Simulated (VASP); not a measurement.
# Li16HS8 (a cell with a defect) in VASP: single point with PBE

Aim: the single point of Li16HS8 (a cell with a defect) with PBE.

Everything below comes from runs of VASP 6.6.1. Logs are shortened: lines on timing, memory, paths and dates and some standing lists are left out, and cuts for length are marked.

## (1) The cell of the first run

The cell holds a defect, 25 atoms: a = 8.045 Å, b = 8.045 Å, c = 8.045 Å, α = 120.00°, β = 60.00°, γ = 120.00°.

## (2) Single point, PBE, collinear spin

File INCAR:

```
  ALGO = Normal
  EDIFF = 1E-7
  ENCUT = 520
  GGA = PE
  ISIF = 2
  ISMEAR = -1
  ISPIN = 2
  LASPH = True
  LCHARG = False
  LORBIT = 11
  LREAL = Auto
  LWAVE = False
  MAGMOM = 0 0 0 0 0 0 0 0 0 0 0 0 0 0 0 0 0 0 0 0 0 0 0 0 1
  NBANDS = 70
  NELM = 150
  NUPDOWN = 1.0
  PREC = Accurate
  SIGMA = 0.01
```

File KPOINTS:

```
k-points
0
Gamma
  2 2 2
```

File POSCAR:

```
Li16HS8
1.0
    5.6890000000      0.0000000000     -5.6890000000
    0.0000000000      5.6890000000      5.6890000000
    5.6890000000     -5.6890000000      0.0000000000
S Li H
8 16 1
Direct
    0.4998170363     -0.0001829637      0.4998170363
    0.5023103891     -0.0023855286     -0.0023855286
   -0.0023855286     -0.0023855286      0.5023103891
    0.5027824621      0.5027824621      0.5027824621
   -0.0017710414     -0.0017710414     -0.0017710414
    0.5023103891      0.5023103891     -0.0023855286
   -0.0023855286      0.5023103891      0.5023103891
   -0.0001829637      0.4998170363     -0.0001829637
    0.8753911164      0.1254871901      0.8753911164
    0.8786900535      0.1262884470      0.3738868404
    0.3738868404      0.1262884470      0.8786900535
    0.8753911164      0.6252950427      0.8753911164
    0.3735721381      0.1263300034      0.3735721381
    0.8758593540      0.6248793822      0.3738994103
    0.3738994103      0.6248793822      0.8758593540
    0.3735721381      0.6208142727      0.3735721381
    0.6248793822      0.3738994103      0.6248793822
    0.6208142727      0.3735721381      0.1263300034
    0.1263300034      0.3735721381      0.6208142727
    0.6248793822      0.8758593540      0.6248793822
    0.1262884470      0.3738868404      0.1262884470
    0.6252950427      0.8753911164      0.1254871901
    0.1254871901      0.8753911164      0.6252950427
    0.1262884470      0.8786900535      0.1262884470
    0.2598504516      0.2598504516      0.2598504516
```

Potentials or basis: VASP PAW PBE potentials, release 64 (S, Li_sv, H).

The run is started by

```console
$ cat potpaw_PBE.64/S/POTCAR potpaw_PBE.64/Li_sv/POTCAR potpaw_PBE.64/H/POTCAR > POTCAR
$ mpirun -np 1 vasp_std > vasp.out
```

OUTCAR:

```text
EDIFF = 1E-7
   ENCUT = 520
   GGA = PE
   ISIF = 2
   ISMEAR = -1
   ISPIN = 2
   LASPH = True
   LORBIT = 11
   LREAL = Auto
   NELM = 150
   NUPDOWN = 1.0
   PREC = Accurate

 ion  position               nearest neighbor table
   1  0.500  1.000  0.500-  17 2.46  20 2.46  22 2.46  23 2.46  10 2.49  11 2.49  13 2.49  16 2.49

   2  0.502  0.998  0.998-  20 2.45  15 2.45  22 2.45   9 2.45  13 2.47  18 2.47  24 2.47  11 2.47

   3  0.998  0.998  0.502-  20 2.45  14 2.45  23 2.45   9 2.45  13 2.47  19 2.47  24 2.47  10 2.47

   4  0.503  0.503  0.503-  20 2.45  15 2.45  14 2.45  17 2.45  16 2.47  13 2.47  19 2.47  18 2.47

   5  0.998  0.998  0.998-   9 2.45  12 2.45  22 2.45  23 2.45  11 2.47  10 2.47  21 2.47  24 2.47

   6  0.502  0.502  0.998-  17 2.45  15 2.45  22 2.45  12 2.45  18 2.47  16 2.47  11 2.47  21 2.47
[... 5 lines left out ...]
   9  0.875  0.125  0.875-   5 2.45   3 2.45   2 2.45   8 2.46
  10  0.879  0.126  0.374-   5 2.47   7 2.47   3 2.47   1 2.49
  11  0.374  0.126  0.879-   5 2.47   6 2.47   2 2.47   1 2.49
  12  0.875  0.625  0.875-   5 2.45   7 2.45   6 2.45   8 2.46
  13  0.374  0.126  0.374-   2 2.47   3 2.47   4 2.47   1 2.49
  14  0.876  0.625  0.374-   3 2.45   7 2.45   4 2.45   8 2.46
[... 8 lines left out ...]
  23  0.125  0.875  0.625-   5 2.45   3 2.45   7 2.45   1 2.46
  24  0.126  0.879  0.126-   5 2.47   3 2.47   2 2.47   8 2.49
  25  0.260  0.260  0.260-

  LATTYP: Found a face centered cubic cell.
 ALAT       =    11.3780000000

  Lattice vectors:

 A1 = (   0.0000000000,  -5.6890000000,  -5.6890000000)
 A2 = (   5.6890000000,   0.0000000000,  -5.6890000000)
 A3 = (   5.6890000000,  -5.6890000000,   0.0000000000)

Analysis of symmetry for initial positions (statically):
=====================================================================
 Subroutine PRICEL returns:
 Original cell was already a primitive cell.

 Routine SETGRP: Setting up the symmetry group for a
 face centered cubic supercell.

 Subroutine GETGRP returns: Found  8 space group operations
 (whereof  8 operations were pure point group operations)
 out of a pool of 48 trial point group operations.

The static configuration has the point symmetry C_4v.

Analysis of symmetry for dynamics (positions and initial velocities):
=====================================================================
 Subroutine PRICEL returns:
 Original cell was already a primitive cell.

 Routine SETGRP: Setting up the symmetry group for a
 face centered cubic supercell.

 Subroutine GETGRP returns: Found  8 space group operations
 (whereof  8 operations were pure point group operations)
 out of a pool of 48 trial point group operations.

The dynamic configuration has the point symmetry C_4v.

Analysis of structural, dynamic, and magnetic symmetry:
=====================================================================
 Subroutine PRICEL returns:
 Original cell was already a primitive cell.

 Routine SETGRP: Setting up the symmetry group for a
 face centered cubic supercell.

 Subroutine GETGRP returns: Found  8 space group operations
 (whereof  8 operations were pure point group operations)
 out of a pool of 48 trial point group operations.

The overall configuration has the point symmetry C_4v.

 Subroutine INISYM returns: Found  8 space group operations
 (whereof  8 operations are pure point group operations),
 and found     1 'primitive' translations

----------------------------------------------------------------------------------------

                                     Primitive cell

  volume of cell :     368.2458

  direct lattice vectors                    reciprocal lattice vectors
     5.689000000  0.000000000 -5.689000000     0.087888908  0.087888908 -0.087888908
     0.000000000  5.689000000  5.689000000     0.087888908  0.087888908  0.087888908
     5.689000000 -5.689000000  0.000000000     0.087888908 -0.087888908  0.087888908

  length of vectors
     8.045460956  8.045460956  8.045460956     0.152228055  0.152228055  0.152228055

  position of ions in fractional coordinates (direct lattice)
     0.499817036  0.999817036  0.499817036
     0.502310389  0.997614471  0.997614471
     0.997614471  0.997614471  0.502310389
     0.502782462  0.502782462  0.502782462
     0.998228959  0.998228959  0.998228959
     0.502310389  0.502310389  0.997614471
[... 17 lines left out ...]
     0.126288447  0.878690054  0.126288447
     0.259850452  0.259850452  0.259850452

  ion indices of the primitive-cell ions
   primitive index   ion index
                 1           1
                 2           2
                 3           3
                 4           4
                 5           5
                 6           6
[... 17 lines left out ...]
                24          24
                25          25

----------------------------------------------------------------------------------------

 KPOINTS: k-points

Automatic generation of k-mesh.
 Grid dimensions read from file:
 generate k-points for:    2    2    2

 Generating k-lattice:

  Cartesian coordinates                     Fractional coordinates (reciprocal lattice)
     0.043944454  0.043944454 -0.043944454     0.500000000  0.000000000  0.000000000
     0.043944454  0.043944454  0.043944454     0.000000000  0.500000000  0.000000000
     0.043944454 -0.043944454  0.043944454     0.000000000  0.000000000  0.500000000

  Length of vectors
     0.076114027  0.076114027  0.076114027

  Shift w.r.t. Gamma in fractional coordinates (k-lattice)
     0.000000000  0.000000000  0.000000000

 Subroutine IBZKPT returns following result:
 ===========================================

 Found      4 irreducible k-points:

 Following reciprocal coordinates:
            Coordinates               Weight
  0.000000  0.000000  0.000000      1.000000
  0.500000  0.000000  0.000000      4.000000
  0.500000  0.500000  0.000000      2.000000
  0.500000  0.000000  0.500000      1.000000
   k-points           NKPTS =      4   k-points in BZ     NKDIM =      4   number of bands    NBANDS=     70
   number of dos      NEDOS =    301   number of ions     NIONS =     25
   total plane-waves  NPLWV = 216000
   dimension x,y,z NGX =    60 NGY =   60 NGZ =   60
   dimension x,y,z NGXF=   120 NGYF=  120 NGZF=  120
   ions per type =               8  16   1
   NGX,Y,Z   is equivalent  to a cutoff of  12.40, 12.40, 12.40 a.u.
   NGXF,Y,Z  is equivalent  to a cutoff of  24.80, 24.80, 24.80 a.u.
 SYSTEM =  unknown system
   PREC   = accura    normal or accurate (medium, high low for compatibility)
   ISTART =      0    job   : 0-new  1-cont  2-samecut
   ICHARG =      2    charge: 1-file 2-atom 10-const
   ISPIN  =      2    spin polarized calculation?
   LNONCOLLINEAR =      F non collinear calculations
   LSORBIT =      F    spin-orbit coupling
   LASPH  =      T    aspherical Exc in radial PAW
   ENCUT  =  520.0 eV  38.22 Ry    6.18 a.u.  14.96 14.96 14.96*2*pi/ulx,y,z
   NELM   =    150;   NELMIN=  2; NELMDL= -5     # of ELM steps
   EDIFF  = 0.1E-06   stopping-criterion for ELM
   LREAL  =      T    real-space projection
   EDIFFG = 0.1E-05   stopping-criterion for IOM
   NSW    =      0    number of steps for IOM
   IBRION =     -1    ionic relax: 0-MD 1-quasi-New 2-CG
   NFREE  =      0    steps in history (QN), initial steepest desc. (CG)
   ISIF   =      2    stress and relaxation
   ISYM   =      2    0-nonsym 1-usesym 2-fastsym
   POTIM  = 0.5000    time-step for ionic-motion
   TEBEG  =    0.0;   TEEND  =   0.0 temperature during run
   PSTRESS=    0.0 pullay stress
   NELECT =      97.0000    total number of electrons
   NUPDOWN=       1.0000    fix difference up-down
   EMIN   =  10.00;   EMAX   =-10.00  energy-range for DOS
   EFERMI =   0.00;   METHOD = LEGACY
   ISMEAR =    -1;   SIGMA  =   0.01  broadening in eV -4-tet -1-fermi 0-gaus
   EFERMI_NEDOS =   21; number of points for ismear=-14 and -15
   IALGO  =     38    algorithm
   IMIX   =      4    mixing-type and parameters
     AMIX     =   0.40;   BMIX     =  1.00
     AMIX_MAG =   1.60;   BMIX_MAG =  1.00
  volume/ion in A,a.u.               =      14.73        99.40
  Fermi-wavevector in a.u.,A,eV,Ry     =   1.049428  1.983132 14.984096  1.101300
  Thomas-Fermi vector in A             =   2.184391
   LORBIT       =     11    0 simple, 1 ext, 2 COOP (PROOUT), +10 PAW based schemes
   GGA     = PE    functional components
   LHFCALC =     F    Hartree Fock is set to
   AEXX    =    0.0000 exact exchange contribution
   IVDW    =     0    specifies the selected vdW correction
   LEPSILON=     F    determine dielectric tensor
   LRPA    =     F    only Hartree local field effects (RPA)
 spin polarized calculation
  energy-cutoff  :      520.00
  volume of cell :      368.25
 maximum number of plane-waves:      9922
 NGX is ok and might be reduce to    60
   NGX = 29   NGY = 29   NGZ = 29

 number of electron      96.9999967 magnetization       1.0000000

 Free energy of the ion-electron system (eV)
  ---------------------------------------------------
  ext. energy  EPLUGINS =         0.00000000
  ---------------------------------------------------
  free energy    TOTEN  =       -97.17199999 eV

  energy without entropy =      -97.17199999  energy(sigma->0) =      -97.17199999

 E-fermi :   1.8665     XC(G=0):  -8.5967

 val. band max:        1.9835806904   @ k =   0.5000   0.0000   0.5000
 cond. band min:       2.3746953794   @ k =   0.0000   0.0000   0.0000
 fundamental gap:      0.3911146890
 Fermi energy:         2.2512641365

 spin component 1

 k-point     1 :       0.0000    0.0000    0.0000
  band No.  band energies     occupation
      1     -42.6631      1.00000
      2     -42.6529      1.00000
      3     -42.6529      1.00000
      4     -42.6528      1.00000
      5     -42.6450      1.00000
      6     -42.6449      1.00000
[... 241 lines left out ...]
     59       8.2022      0.00000
     60       8.3069      0.00000
 Fermi energy:         1.8665238880

 spin component 2

 k-point     1 :       0.0000    0.0000    0.0000
  band No.  band energies     occupation
      1     -42.6650      1.00000
      2     -42.6549      1.00000
      3     -42.6549      1.00000
      4     -42.6547      1.00000
      5     -42.6469      1.00000
      6     -42.6467      1.00000
[... 241 lines left out ...]
     59       8.2038      0.00000
     60       8.3381      0.00000
 [bands above 60 left out]

------------------------ aborting loop because EDIFF is reached ----------------------------------------

  FORCE on cell =-STRESS in cart. coord.  units (eV):
  Direction    XX          YY          ZZ          XY          YZ          ZX
  --------------------------------------------------------------------------------------
  -------------------------------------------------------------------------------------
  Total        1.2856352      1.3026476      1.3026476      0.0000000     -0.0000000      0.0000000
  in kB        5.5935888      5.6676070      5.6676070      0.0000000     -0.0000000      0.0000000
  external PRESSURE =       5.6429343 kB  Pullay stress =       0.0000000 kB

 VOLUME and BASIS-vectors are now :
 -----------------------------------------------------------------------------
  energy-cutoff  :      520.00
  volume of cell :      368.25
      direct lattice vectors                 reciprocal lattice vectors
     5.689000000  0.000000000 -5.689000000     0.087888908  0.087888908 -0.087888908
     0.000000000  5.689000000  5.689000000     0.087888908  0.087888908  0.087888908
     5.689000000 -5.689000000  0.000000000     0.087888908 -0.087888908  0.087888908

 POSITION                                       TOTAL-FORCE (eV/Angst)
 -----------------------------------------------------------------------------------
      5.68692      2.84450      2.84450         0.005429      0.000000      0.000000
      8.53307      0.00000      2.81778        -0.000866      0.000000      0.018732
      8.53307      2.81778      0.00000        -0.000866      0.018732      0.000000
      5.72066      0.00000      0.00000        -0.019618      0.000000      0.000000
     11.35785      0.00000      0.00000         0.017507      0.000000      0.000000
      8.53307     -2.81778      0.00000        -0.000866     -0.018732      0.000000
[... 17 lines left out ...]
      1.43691      4.28041      4.28041        -0.000191      0.002693      0.002693
      2.95658      0.00000      0.00000        -0.001658      0.000000      0.000000
 -----------------------------------------------------------------------------------
    total drift:                                0.015400     -0.000006     -0.000006

  FREE ENERGIE OF THE ION-ELECTRON SYSTEM (eV)
  ---------------------------------------------------
  free  energy   TOTEN  =       -97.1719999871 eV

  energy  without entropy=      -97.1719999871  energy(sigma->0) =      -97.17199999

 total charge

# of ion       s       p       d       tot
------------------------------------------
    1        1.301   2.492   0.000   3.793
    2        1.304   2.491   0.000   3.795
    3        1.304   2.491   0.000   3.795
    4        1.305   2.487   0.000   3.793
    5        1.303   2.494   0.000   3.797
    6        1.304   2.491   0.000   3.795
[... 17 lines left out ...]
   24        2.020   0.057   0.000   2.077
   25        0.418   0.004   0.000   0.421
--------------------------------------------------
tot         43.180  20.856   0.000  64.036

 magnetization (x)

# of ion       s       p       d       tot
------------------------------------------
    1        0.000   0.001   0.000   0.001
    2        0.003   0.035   0.000   0.038
    3        0.003   0.035   0.000   0.038
    4        0.004   0.047   0.000   0.051
    5        0.002   0.026   0.000   0.028
    6        0.003   0.035   0.000   0.038
[... 17 lines left out ...]
   24       -0.000  -0.000   0.000  -0.001
   25        0.276   0.001   0.000   0.276
--------------------------------------------------
tot          0.295   0.215   0.000   0.510
```

Wall time 5 min (1 thread of Intel Xeon Platinum 8488C (Sapphire Rapids), shared host); peak memory 0.69 GiB.

Results:

* Free energy: -97.1720 eV
* Largest force: 0.026 eV/Å
* Net moment: 1.00 μB per cell
* Site moments: S +0.00, +0.04, +0.05, +0.03 (each value once); Li +0.00, -0.00 (each value once); H +0.28 μB
* Valence electrons inside the program's atomic spheres: S 3.79, 3.80 (each value once); Li 2.08; H 0.42

Forces on the atoms (eV/Å):
```
S    0.005  0.000  0.000
S   -0.001  0.000  0.019
S   -0.001  0.019  0.000
S   -0.020  0.000  0.000
S    0.018  0.000  0.000
S   -0.001 -0.019  0.000
S   -0.001  0.000 -0.019
S    0.005  0.000  0.000
Li   0.015  0.015  0.015
Li   0.000  0.003 -0.003
Li   0.000 -0.003  0.003
Li   0.015 -0.015 -0.015
Li  -0.001  0.000  0.000
Li  -0.016  0.010 -0.010
Li  -0.016 -0.010  0.010
Li  -0.001  0.000  0.000
Li  -0.016 -0.010 -0.010
Li  -0.001  0.000  0.000
Li  -0.001  0.000  0.000
Li  -0.016  0.010  0.010
Li   0.000 -0.003 -0.003
Li   0.015 -0.015  0.015
Li   0.015  0.015 -0.015
Li   0.000  0.003  0.003
H   -0.002  0.000  0.000
```

Caveat: the k points lie up to 0.48 Å⁻¹ apart; the cutoff is under 1.25 times the usual one of these potentials, so pressure, stress and relaxed cells hold a basis-set (Pulay) error; the total moment is fixed, so each spin has its own Fermi level and the state may be an excited one.
